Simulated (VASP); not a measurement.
# Sn2O3 in VASP: single point with PBE+D3(BJ)

Aim: the single point of Sn2O3 with PBE+D3(BJ).

Everything below comes from runs of VASP 6.6.1. Logs are shortened: lines on timing, memory, paths and dates and some standing lists are left out, and cuts for length are marked.

### 1 The cell of the first run

The cell holds a slab with vacuum, 5 atoms: a = 3.820 Å, b = 3.820 Å, c = 19.363 Å, α = 90.00°, β = 90.00°, γ = 90.00°.

### 2 Single point, PBE+D3(BJ), collinear spin

INCAR

```
PREC = Accurate
ENCUT = 520
EDIFF = 1E-6
ISMEAR = 0
SIGMA = 0.05
LREAL = False
LASPH = True
NELM = 200
ALGO = Normal
ISIF = 2
LWAVE = False
LCHARG = True
ISPIN = 2
MAGMOM = 0 0 0 0 2
LORBIT = 11
LDIPOL = True
IDIPOL = 3
DIPOL = 0.5 0.5 0.303
GGA = PE
IVDW = 12
LELF = True
LVHAR = True
LVACPOTAV = True
NBANDS = 35
GGA_COMPAT = False
NELMDL = -8
```

KPOINTS

```
regular mesh
0
Gamma
  7 7 1
```

POSCAR

```
Sn2O3
1.0
    3.8201631401      0.0000000000      0.0000000000
    0.0000000000      3.8201631401      0.0000000000
    0.0000000000      0.0000000000     19.3630412483
Sn O
2 3
Direct
    0.7500000000      0.2500000000      0.2065791189
    0.2500000000      0.7500000000      0.3286178636
    0.2500000000      0.2500000000      0.2675984913
    0.7500000000      0.7500000000      0.2675984913
    0.2500000000      1.0000000000      0.4422363790
```

Potentials or basis: VASP PAW PBE potentials, release 64 (Sn_d, O).

On the command line:

```
$ cat potpaw_PBE.64/Sn_d/POTCAR potpaw_PBE.64/O/POTCAR > POTCAR
$ mpirun -np 1 vasp_std > vasp.out
```

OUTCAR:

```text
PREC = Accurate
   ENCUT = 520
   EDIFF = 1E-6
   ISMEAR = 0
   LREAL = False
   LASPH = True
   NELM = 200
   ISIF = 2
   ISPIN = 2
   LORBIT = 11
   GGA = PE
   IVDW = 12
   NELMDL = -8
 IVDW          = 12

 ion  position               nearest neighbor table
   1  0.750  0.250  0.207-   3 2.25   4 2.25   4 2.25   3 2.25   2 3.59   2 3.59   2 3.59   2 3.59

   2  0.250  0.750  0.329-   3 2.25   4 2.25   3 2.25   4 2.25   5 2.40   1 3.59   1 3.59   1 3.59
                             1 3.59
   3  0.250  0.250  0.268-   2 2.25   2 2.25   1 2.25   1 2.25
   4  0.750  0.750  0.268-   2 2.25   2 2.25   1 2.25   1 2.25
   5  0.250  0.000  0.442-   2 2.40

  LATTYP: Found a simple tetragonal cell.
 ALAT       =     3.8201631401
 C/A-ratio  =     5.0686424999

  Lattice vectors:

 A1 = (   3.8201631401,   0.0000000000,   0.0000000000)
 A2 = (   0.0000000000,   3.8201631401,   0.0000000000)
 A3 = (   0.0000000000,   0.0000000000,  19.3630412483)

Analysis of symmetry for initial positions (statically):
=====================================================================
 Subroutine PRICEL returns:
 Original cell was already a primitive cell.

 Routine SETGRP: Setting up the symmetry group for a
 simple tetragonal supercell.

 Subroutine GETGRP returns: Found  2 space group operations
 (whereof  1 operations were pure point group operations)
 out of a pool of 16 trial point group operations.

The static configuration has the point symmetry C_1 .
 The point group associated with its full space group is C_1h.

Analysis of symmetry for dynamics (positions and initial velocities):
=====================================================================
 Subroutine PRICEL returns:
 Original cell was already a primitive cell.

 Routine SETGRP: Setting up the symmetry group for a
 simple tetragonal supercell.

 Subroutine GETGRP returns: Found  2 space group operations
 (whereof  1 operations were pure point group operations)
 out of a pool of 16 trial point group operations.

The dynamic configuration has the point symmetry C_1 .
 The point group associated with its full space group is C_1h.

Analysis of structural, dynamic, and magnetic symmetry:
=====================================================================
 Subroutine PRICEL returns:
 Original cell was already a primitive cell.

 Routine SETGRP: Setting up the symmetry group for a
 simple tetragonal supercell.

 Subroutine GETGRP returns: Found  2 space group operations
 (whereof  1 operations were pure point group operations)
 out of a pool of 16 trial point group operations.

The overall configuration has the point symmetry C_1 .
 The point group associated with its full space group is C_1h.

 Subroutine INISYM returns: Found  2 space group operations
 (whereof  1 operations are pure point group operations),
 and found     1 'primitive' translations

----------------------------------------------------------------------------------------

                                     Primitive cell

  volume of cell :     282.5774

  direct lattice vectors                    reciprocal lattice vectors
     3.820163140  0.000000000  0.000000000     0.261768925  0.000000000  0.000000000
     0.000000000  3.820163140  0.000000000     0.000000000  0.261768925  0.000000000
     0.000000000  0.000000000 19.363041248     0.000000000  0.000000000  0.051644780

  length of vectors
     3.820163140  3.820163140 19.363041248     0.261768925  0.261768925  0.051644780

  position of ions in fractional coordinates (direct lattice)
     0.750000000  0.250000000  0.206579119
     0.250000000  0.750000000  0.328617864
     0.250000000  0.250000000  0.267598491
     0.750000000  0.750000000  0.267598491
     0.250000000  0.000000000  0.442236379

  ion indices of the primitive-cell ions
   primitive index   ion index
                 1           1
                 2           2
                 3           3
                 4           4
                 5           5

----------------------------------------------------------------------------------------

 KPOINTS: regular mesh

Automatic generation of k-mesh.
 Grid dimensions read from file:
 generate k-points for:    7    7    1

 Generating k-lattice:

  Cartesian coordinates                     Fractional coordinates (reciprocal lattice)
     0.037395561  0.000000000  0.000000000     0.142857143  0.000000000  0.000000000
     0.000000000  0.037395561  0.000000000     0.000000000  0.142857143  0.000000000
     0.000000000  0.000000000  0.051644780     0.000000000  0.000000000  1.000000000

  Length of vectors
     0.037395561  0.037395561  0.051644780

  Shift w.r.t. Gamma in fractional coordinates (k-lattice)
     0.000000000  0.000000000  0.000000000

 Subroutine IBZKPT returns following result:
 ===========================================

 Found     16 irreducible k-points:

 Following reciprocal coordinates:
            Coordinates               Weight
  0.000000  0.000000  0.000000      1.000000
  0.142857  0.000000  0.000000      2.000000
  0.000000  0.142857  0.000000      2.000000
  0.285714  0.000000  0.000000      2.000000
  0.000000  0.285714  0.000000      2.000000
  0.428571  0.000000  0.000000      2.000000
[... 8 lines left out ...]
 -0.285714  0.428571  0.000000      4.000000
  0.428571  0.428571  0.000000      4.000000
   k-points           NKPTS =     16   k-points in BZ     NKDIM =     16   number of bands    NBANDS=     35
   number of dos      NEDOS =    301   number of ions     NIONS =      5
   total plane-waves  NPLWV = 112896
   dimension x,y,z NGX =    28 NGY =   28 NGZ =  144
   dimension x,y,z NGXF=    56 NGYF=   56 NGZF=  288
   ions per type =               2   3
   NGX,Y,Z   is equivalent  to a cutoff of  12.19, 12.19, 12.36 a.u.
   NGXF,Y,Z  is equivalent  to a cutoff of  24.37, 24.37, 24.73 a.u.
 SYSTEM =  unknown system
   PREC   = accura    normal or accurate (medium, high low for compatibility)
   ISTART =      0    job   : 0-new  1-cont  2-samecut
   ICHARG =      2    charge: 1-file 2-atom 10-const
   ISPIN  =      2    spin polarized calculation?
   LNONCOLLINEAR =      F non collinear calculations
   LSORBIT =      F    spin-orbit coupling
   LASPH  =      T    aspherical Exc in radial PAW
   ENCUT  =  520.0 eV  38.22 Ry    6.18 a.u.   7.10  7.10 36.00*2*pi/ulx,y,z
   NELM   =    200;   NELMIN=  2; NELMDL= -8     # of ELM steps
   EDIFF  = 0.1E-05   stopping-criterion for ELM
   LREAL  =      F    real-space projection
   EDIFFG = 0.1E-04   stopping-criterion for IOM
   NSW    =      0    number of steps for IOM
   IBRION =     -1    ionic relax: 0-MD 1-quasi-New 2-CG
   NFREE  =      0    steps in history (QN), initial steepest desc. (CG)
   ISIF   =      2    stress and relaxation
   ISYM   =      2    0-nonsym 1-usesym 2-fastsym
   POTIM  = 0.5000    time-step for ionic-motion
   TEBEG  =    0.0;   TEEND  =   0.0 temperature during run
   PSTRESS=    0.0 pullay stress
   NELECT =      46.0000    total number of electrons
   NUPDOWN=      -1.0000    fix difference up-down
   EMIN   =  10.00;   EMAX   =-10.00  energy-range for DOS
   EFERMI =   0.00;   METHOD = LEGACY
   ISMEAR =     0;   SIGMA  =   0.05  broadening in eV -4-tet -1-fermi 0-gaus
   EFERMI_NEDOS =   21; number of points for ismear=-14 and -15
   IALGO  =     38    algorithm
   IMIX   =      4    mixing-type and parameters
     AMIX     =   0.40;   BMIX     =  1.00
     AMIX_MAG =   1.60;   BMIX_MAG =  1.00
  volume/ion in A,a.u.               =      56.52       381.39
  Fermi-wavevector in a.u.,A,eV,Ry     =   0.893885  1.689198 10.871468  0.799030
  Thomas-Fermi vector in A             =   2.016019
   LORBIT       =     11    0 simple, 1 ext, 2 COOP (PROOUT), +10 PAW based schemes
   GGA     = PE    functional components
   LHFCALC =     F    Hartree Fock is set to
   AEXX    =    0.0000 exact exchange contribution
   IVDW    =    12    specifies the selected vdW correction
   LEPSILON=     F    determine dielectric tensor
   LRPA    =     F    only Hartree local field effects (RPA)
 spin polarized calculation
 Gauss-broadening in eV      SIGMA  =   0.05
  energy-cutoff  :      520.00
  volume of cell :      282.58
 maximum number of plane-waves:      7644
   NGX = 15   NGY = 15   NGZ = 73

 dipolmoment           0.000000      0.000000     -0.046569 electrons x Angstroem

 number of electron      45.9999979 magnetization       0.5425420

 dipolmoment           0.000000      0.000000      0.376591 electrons x Angstroem

 Free energy of the ion-electron system (eV)
  ---------------------------------------------------
  ext. energy  EPLUGINS =         0.00000000
  ---------------------------------------------------
  free energy    TOTEN  =       -25.48553874 eV

  energy without entropy =      -25.48071573  energy(sigma->0) =      -25.48312724

 E-fermi :  -2.3600     XC(G=0):  -3.6884

 val. band max:       -2.3980069208   @ k =   0.1429   0.1429   0.0000
 cond. band min:      -2.3554257318   @ k =  -0.1429   0.2857   0.0000
 fundamental gap:      0.0425811890
 Fermi energy:        -2.3599707262

 spin component 1

 k-point     1 :       0.0000    0.0000    0.0000
  band No.  band energies     occupation
      1     -24.8335      1.00000
      2     -24.4785      1.00000
      3     -24.4514      1.00000
      4     -24.4153      1.00000
      5     -24.4058      1.00000
      6     -24.3807      1.00000
[... 27 lines left out ...]
     34       5.3133      0.00000
     35       5.6730      0.00000

 k-point     2 :       0.1429    0.0000    0.0000
  band No.  band energies     occupation
      1     -24.8240      1.00000
      2     -24.4784      1.00000
      3     -24.4546      1.00000
      4     -24.4180      1.00000
      5     -24.4121      1.00000
      6     -24.4013      1.00000
[... 27 lines left out ...]
     34       5.5052      0.00000
     35       6.1698      0.00000
[... 492 lines left out ...]
     34       5.1963      0.00000
     35       5.7058      0.00000

 k-point    16 :       0.4286    0.4286    0.0000
  band No.  band energies     occupation
      1     -24.7682      1.00000
      2     -24.7473      1.00000
      3     -24.4550      1.00000
      4     -24.4303      1.00000
      5     -24.4222      1.00000
      6     -24.3915      1.00000
[... 27 lines left out ...]
     34       5.7295      0.00000
     35       6.1231      0.00000
 Fermi energy:        -2.3599707262

 spin component 2

 k-point     1 :       0.0000    0.0000    0.0000
  band No.  band energies     occupation
      1     -24.8300      1.00000
      2     -24.4749      1.00000
      3     -24.4415      1.00000
      4     -24.4128      1.00000
      5     -24.4056      1.00000
      6     -24.3801      1.00000
[... 27 lines left out ...]
     34       5.3634      0.00000
     35       5.7086      0.00000

 k-point     2 :       0.1429    0.0000    0.0000
  band No.  band energies     occupation
      1     -24.8204      1.00000
      2     -24.4736      1.00000
      3     -24.4453      1.00000
      4     -24.4156      1.00000
      5     -24.4115      1.00000
      6     -24.4001      1.00000
[... 27 lines left out ...]
     34       5.5568      0.00000
     35       6.1867      0.00000
[... 492 lines left out ...]
     34       5.2298      0.00000
     35       5.7339      0.00000

 k-point    16 :       0.4286    0.4286    0.0000
  band No.  band energies     occupation
      1     -24.7630      1.00000
      2     -24.7417      1.00000
      3     -24.4476      1.00000
      4     -24.4265      1.00000
      5     -24.4202      1.00000
      6     -24.3924      1.00000
[... 27 lines left out ...]
     34       5.7580      0.00000
     35       6.1625      0.00000

------------------------ aborting loop because EDIFF is reached ----------------------------------------

 Edisp (eV)   -0.62333

 E8    (eV) :    -0.2720

  FORCE on cell =-STRESS in cart. coord.  units (eV):
  Direction    XX          YY          ZZ          XY          YZ          ZX
  --------------------------------------------------------------------------------------
  -------------------------------------------------------------------------------------
  Total       0.18887    -1.13961    -7.22435     0.00000    -1.67341     0.00000
  in kB       1.07089    -6.46145   -40.96111     0.00000    -9.48799     0.00000
  external pressure =      -15.45 kB  Pullay stress =        0.00 kB

 VOLUME and BASIS-vectors are now :
 -----------------------------------------------------------------------------
  energy-cutoff  :      520.00
  volume of cell :      282.58
      direct lattice vectors                 reciprocal lattice vectors
     3.820163140  0.000000000  0.000000000     0.261768925  0.000000000  0.000000000
     0.000000000  3.820163140  0.000000000     0.000000000  0.261768925  0.000000000
     0.000000000  0.000000000 19.363041248     0.000000000  0.000000000  0.051644780

 POSITION                                       TOTAL-FORCE (eV/Angst)
 -----------------------------------------------------------------------------------
      2.86512      0.95504      4.00000         0.000000      0.014467     -0.016982
      0.95504      2.86512      6.36304         0.000000      0.776420      2.701236
      0.95504      0.95504      5.18152         0.000000     -0.011482      0.095914
      2.86512      2.86512      5.18152         0.000000     -0.017947      0.291657
      0.95504      0.00000      8.56304         0.000000     -0.761459     -3.071825
 -----------------------------------------------------------------------------------
    total drift:                                0.000000     -0.000034     -0.000887

  FREE ENERGIE OF THE ION-ELECTRON SYSTEM (eV)
  ---------------------------------------------------
  free  energy   TOTEN  =       -26.1088682039 eV

  energy  without entropy=      -26.1040451914  energy(sigma->0) =      -26.10645670

 vacuum level on the upper side and lower side of the slab         5.841         1.170

 total charge

# of ion       s       p       d       tot
------------------------------------------
    1        1.279   0.765  10.054  12.098
    2        1.155   0.726  10.082  11.964
    3        1.582   3.415   0.000   4.997
    4        1.581   3.417   0.000   4.998
    5        1.615   3.035   0.000   4.650
--------------------------------------------------
tot          7.212  11.358  20.137  38.706

 magnetization (x)

# of ion       s       p       d       tot
------------------------------------------
    1       -0.001  -0.001   0.000  -0.001
    2        0.019  -0.007   0.003   0.015
    3        0.001   0.004   0.000   0.006
    4        0.002   0.006   0.000   0.007
    5        0.003   0.416   0.000   0.420
--------------------------------------------------
tot          0.025   0.419   0.003   0.447
```

Run time: 17 min. Hardware: 1 thread of Intel Xeon 8259CL, shared host; peak memory 0.54 GiB.

What came out:

```
Free energy                                           : -26.1089 eV
Largest force                                         : 3.165 eV/Å
Net moment                                            : 0.54 μB per cell
Site moments                                          : Sn -0.00, +0.01; O +0.01, +0.42 (each value once) μB
Valence electrons inside the program's atomic spheres : Sn 12.10, 11.96; O 5.00, 4.65 (each value once)
Dispersion energy per atom                            : -0.125 eV
```

Forces in eV/Å, atoms in the order of the input:
```
Sn   0.000  0.014 -0.017
Sn   0.000  0.776  2.701
O    0.000 -0.011  0.096
O    0.000 -0.018  0.292
O    0.000 -0.761 -3.072
```

Caveat: a moment this small can come from the mesh or the smearing; spin-orbit coupling is left out, which moves the levels of the heavy elements.
